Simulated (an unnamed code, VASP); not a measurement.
# InSe: VASP beside the unnamed code, part 3 of 3

One calculation is typed for both programs; each brings its own data sets. How far apart do they land? Of the first pair: The structure shown is the start of the unnamed-code relaxation below; VASP solves that cell, so the two are compared at the walk's first step.

VASP 6.6.1 and the unnamed code.

So far. Step 5 (unnamed code: relaxation, PBE with D3(BJ)): This is the run of step 2 again, met here at its other cell. Step 7 (Side by side): The largest component of a force difference here is 15 meV/Å. A gap on the mesh is an upper bound, since the band edges may lie between its points. Where the cell holds vacuum, a pressure given here is an average over it and none of the material.

### 8. The unnamed code: relaxation, PBE with D3(BJ)

Level of this step: the unnamed code beside VASP: Kohn-Sham DFT, plane waves, PBE with D3(BJ) (unnamed code).

The two programs are compared at the cell with which this relaxation starts, whose forces are those of its first step. This pair takes another cell of the material, with 12 atoms against 8 for the pair before.

The structure compared here is the start of the unnamed-code relaxation; VASP solves that cell, so the two are compared at the walk's first step.

File input.yaml:

```yaml
crystal:
  lattice:
    - [4.0473293151, 0.0, 0.0]
    - [-2.0236646575, 3.5050900044, 0.0]
    - [0.0, 0.0, 73.9]
  atoms:
    - { symbol: Se, position: [0.33333333, 0.66666666, 0.3419528474] }
    - { symbol: In, position: [0.66666667, 0.33333334, 0.358956825] }
    - { symbol: In, position: [0.66666667, 0.33333334, 0.3967662489] }
    - { symbol: Se, position: [0.33333333, 0.66666666, 0.4137702264] }
    - { symbol: Se, position: [0.66666667, 0.33333334, 0.4640874548] }
    - { symbol: In, position: [0.0, 0.0, 0.4810945082] }
    - { symbol: In, position: [0.0, 0.0, 0.5189054918] }
    - { symbol: Se, position: [0.66666667, 0.33333334, 0.5359125452] }
    - { symbol: Se, position: [0.33333333, 0.66666666, 0.5862297736] }
    - { symbol: In, position: [0.66666667, 0.33333334, 0.6032337511] }
    - { symbol: In, position: [0.66666667, 0.33333334, 0.641043175] }
    - { symbol: Se, position: [0.33333333, 0.66666666, 0.6580471526] }
  periodic: [true, true, false]
kpoints:
  mp_grid: { grid: [6, 6, 1] }
hamiltonian:
  xc: pbe
  dispersion: d3bj
scf:
  occupations: { method: fermi_dirac, width: 0.02 }
relax:
  f_tol: 0.01
  max_steps: 100
  cell: {}
```

Started as:

```sh
$ dft run input.yaml --threads 3 --pin off --max-ram 92160MiB --backend cuda --events-out ev --progress --plain --runs-dir out --devices 1 --max-vram 13GiB
```

Numbers of over 12 decimals in the logs are rounded to 6 here.

Log:

```text
GPUs: using 1 of 1 available (devices: 1).
[...]
GPU FFT provider: cuFFT
GPU libraries: cuBLAS 13.8.2, cuFFT 12.4.0, cuSOLVER 12.3.4
Crystal: 12 atoms, lattice volume = 1048.364 Å³
Basis set: ecut = 420 eV, 20515 PW (Γ), exchange–correlation on 60×60×1000 points (8 copies of the dense FFT grid, shifted against one another)
[...]
- { symbol: In, position: [7.709882069497996e-18, 3.3923481353945367e-17, 0.481108] }
    - { symbol: In, position: [7.709882069497996e-18, 3.3923481353945367e-17, 0.518892] }
    - { symbol: Se, position: [0.666667, 0.333333, 0.536258] }
    - { symbol: Se, position: [0.333333, 0.666667, 0.576193] }
    - { symbol: In, position: [0.666667, 0.333333, 0.593598] }
    - { symbol: In, position: [0.666667, 0.333333, 0.631404] }
    - { symbol: Se, position: [0.333333, 0.666667, 0.648863] }
[key lines of the parts left out:]
SCF converged after 7 iterations
Free energy (F): -66410.953651 eV
Fermi energy:    -5.109161 eV
P = ½ c Tr σ = 0.0450 N/m
```

Wall time 31 s (1 × NVIDIA H100 80GB HBM3 (shared by up to 6 runs) with 3 threads of AMD EPYC 7R13 (Zen 3), shared host); peak memory 1.2 GiB.

### 9. VASP: single point, PBE with D3(BJ), start cell, pair 3

The same cell, functional, mesh and smearing now go to VASP, with its own data sets.

File INCAR:

```
SYSTEM = InSe
PREC = Accurate
ENCUT = 400
EDIFF = 1E-06
NELM = 120
ISMEAR = -1
SIGMA = 0.02
LREAL = .FALSE.
ALGO = Normal
GGA = PE
IVDW = 12
NBANDS = 70
LORBIT = 11
LWAVE = .FALSE.
LCHARG = .FALSE.
ISIF = 2
LDIPOL = .TRUE.
IDIPOL = 3
DIPOL = 0.5 0.5 0.5
LVHAR = .TRUE.
LASPH = .TRUE.
GGA_COMPAT = .FALSE.
EFERMI = MIDGAP
NELMDL = -8
KPAR = 2
```

File POSCAR:

```
InSe
1.0
    4.0473290000      0.0000000000      0.0000000000
   -2.0236650000      3.5050900000      0.0000000000
    0.0000000000      0.0000000000     73.9000000000
Se In
6 6
Direct
    0.3333334632      0.6666667618      0.3419528417
    0.3333334632      0.6666667618      0.4137702300
    0.6666667965      0.3333334285      0.4640874560
    0.6666667965      0.3333334285      0.5359125440
    0.3333334632      0.6666667618      0.5862297700
    0.3333334632      0.6666667618      0.6580471583
    0.6666667965      0.3333334285      0.3589568200
    0.6666667965      0.3333334285      0.3967662517
    0.0000001299      0.0000000951      0.4810945061
    0.0000001299      0.0000000951      0.5189054939
    0.6666667965      0.3333334285      0.6032337483
    0.6666667965      0.3333334285      0.6410431800
```

File KPOINTS:

```
Automatic mesh
0
Gamma
6 6 1
0 0 0
```

PAW data sets: Se and In_d (PBE family, release 64).

Started as:

```sh
$ mpirun -np 2 vasp_std
```

Log:

```text
[banner, memory and clock lines left out]
running    2 mpi-ranks, on    1 nodes
[...]
LDA part: xc-table for (Slater+PW92), standard interpolation
 [... a notice as in an earlier step ...]

 POSCAR, INCAR and KPOINTS ok, starting setup
[...]
entering main loop
       N       E                     dE             d eps       ncg     rms          rms(c)
DAV:   1     0.922690313679E+03    0.92269E+03   -0.41049E+04  1228   0.110E+03
DAV:   2     0.702846922717E+02   -0.85241E+03   -0.83693E+03  1154   0.310E+02
DAV:   3    -0.388953550884E+02   -0.10918E+03   -0.10803E+03  1240   0.146E+02
DAV:   4    -0.438243899804E+02   -0.49290E+01   -0.49094E+01  1136   0.340E+01
[...]
DAV:  26    -0.425982131485E+02   -0.11610E-05   -0.18008E-08   632   0.670E-04    0.168E-04
DAV:  27    -0.425982145271E+02   -0.13786E-05   -0.12892E-08   626   0.911E-04    0.111E-04
DAV:  28    -0.425982151536E+02   -0.62649E-06   -0.12505E-08   650   0.463E-04
   1 F= -.45635991E+02 E0= -.45635991E+02  d E =-.106250E-11
```

Parts of OUTCAR (step 9):

```text
 Edisp (eV)   -3.03778

  Total       0.14581     0.14581     0.24881    -0.00000    -0.00000     0.00000
  in kB       0.22284     0.22284     0.38025    -0.00000    -0.00000     0.00000
  external pressure =        0.28 kB  Pullay stress =        0.00 kB

 POSITION                                       TOTAL-FORCE (eV/Angst)
 -----------------------------------------------------------------------------------
     -0.00000      2.33673     25.27032        -0.000000      0.000000     -0.187221
     -0.00000      2.33673     30.57762         0.000000     -0.000000      0.261956
      2.02366      1.16836     34.29606        -0.000000     -0.000000     -0.255557
      2.02366      1.16836     39.60394         0.000000     -0.000000      0.255557
     -0.00000      2.33673     43.32238         0.000000     -0.000000     -0.261956
     -0.00000      2.33673     48.62968         0.000000     -0.000000      0.187221
      2.02366      1.16836     26.52691        -0.000000     -0.000000      0.175444
      2.02366      1.16836     29.32103         0.000000     -0.000000     -0.132015
      0.00000      0.00000     35.55288        -0.000000      0.000000      0.133968
      0.00000      0.00000     38.34712        -0.000000      0.000000     -0.133968
      2.02366      1.16836     44.57897        -0.000000      0.000000      0.132015
      2.02366      1.16836     47.37309        -0.000000     -0.000000     -0.175444
 -----------------------------------------------------------------------------------
    total drift:                               -0.001517     -0.001509      0.000000

  FREE ENERGIE OF THE ION-ELECTRON SYSTEM (eV)
  ---------------------------------------------------
  free  energy   TOTEN  =       -45.6359912768 eV

  energy  without entropy=      -45.6359912768  energy(sigma->0) =      -45.63599128

[... 3 further parts left out ...]
[key lines of the parts left out:]
E-fermi :  -2.0364
```

### 10. Side by side

What differs besides the data sets and the points named for the pairs above, as far as they apply: the data sets hold 174 valence electrons in the unnamed code (on its default PAW (the set named soft_2) files) and 114 in VASP. Total energies have different zeros and are not compared.

Forces on 9 of the 12 atoms, those with the largest forces and the largest differences (eV/Å; atoms numbered as in POSCAR):

```tsv
atom	unnamed code x, y, z	VASP x, y, z
Se1	0.000, 0.000, -0.172	0.000, 0.000, -0.187
Se2	0.000, 0.000, 0.246	0.000, 0.000, 0.262
Se3	0.000, 0.000, -0.241	0.000, 0.000, -0.256
Se4	0.000, 0.000, 0.241	0.000, 0.000, 0.256
Se5	0.000, 0.000, -0.246	0.000, 0.000, -0.262
Se6	0.000, 0.000, 0.172	0.000, 0.000, 0.187
In7	0.000, 0.000, 0.161	0.000, 0.000, 0.175
In9	0.000, 0.000, 0.118	0.000, 0.000, 0.134
In10	0.000, 0.000, -0.118	0.000, 0.000, -0.134
```

The forces differ by 8.8 meV/Å r.m.s., which is 7.7 % of the r.m.s. force of 0.114 eV/Å (both taken over all components). Where the cell holds vacuum, a pressure given here is an average over it and none of the material.

### 11. What came out

```
r.m.s. force difference (single point, PBE with D3(BJ), start cell, pair 1)           : 8.8 meV/Å
difference in gap on the k mesh (single point, PBE with D3(BJ), relaxed cell, pair 2) : 0.012 eV
r.m.s. force difference (single point, PBE with D3(BJ), relaxed cell, pair 2)         : 8.3 meV/Å
r.m.s. force difference (single point, PBE with D3(BJ), start cell, pair 3)           : 8.8 meV/Å
```

**Reading.** The r.m.s. force difference is 8.8 meV/Å (single point, PBE with D3(BJ), start cell, pair 1), within the 12 meV/Å picked in this series as the mark of a large difference. The data sets hold unlike numbers of valence electrons (116 in the unnamed code and 76 in VASP and 174 in the unnamed code and 114 in VASP), so part of the differences may come from the potentials. 1 further pair of this series is not shown here. How closely two codes agree says nothing of how well the functional describes the real material.

[Lines on the potential files, build, host, timing and source positions are cut from VASP's logs without a mark.]

[Logs are printed without paths, hosts, clocks, repeated set-up lines and the standing remarks that a program may print on its own settings, such as how far it seeks lower states.]

[Hosts, paths, dates, database ids (printed as entryN), source tags and the programs' standing remarks are cut or masked in the printed files.]

[VASP runs that did not converge can be left out without a line of their own.]
